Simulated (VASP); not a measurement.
## MnAs (NiAs type): computed properties

The numbers are results of PBEsol GGA, VASP's PBE PAW potentials (set 64) (plane waves; VASP 6.6.1), not measurements.

- space group = P6_3/mmc (194)
- cell = a = b = 3.5717 Å, c = 5.3043 Å, α = β = 90.00°, γ = 120.00°
- volume per atom = 14.65 Å^3/atom
- band gap (over mesh and band path) = none (metal, semimetal or under 0.01 eV)
- cell moment = 4.82 μB
- density = 7.36 g/cm³

```yaml
crystal:
  lattice:
    - [1.78587, -3.09322, 0.00000]
    - [1.78587, 3.09322, 0.00000]
    - [0.00000, 0.00000, 5.30428]
  atoms:
    - { symbol: Mn, position: [0.00000, 0.00000, 0.50000], spin: 2.4 }
    - { symbol: Mn, position: [0.00000, 0.00000, 0.00000], spin: 2.4 }
    - { symbol: As, position: [0.33333, 0.66667, 0.25000], spin: -0.1 }
    - { symbol: As, position: [0.66667, 0.33333, 0.75000], spin: -0.1 }
```

Measured: a 3.722 Å (computed value off by -4.0 %), c 5.702 Å (computed value off by -7.0 %), as given by J. N. Gonçalves et al., Physical Review B (2011), arXiv:1402.0352. The calculation is for a static lattice, while the measured a, c hold thermal and zero-point effects, which are part of the difference.

The compound is MnAs in the NiAs type structure. It was relaxed first, which changed the volume by -14 %. Symmetry was kept, so distortions that lower it aren't found.
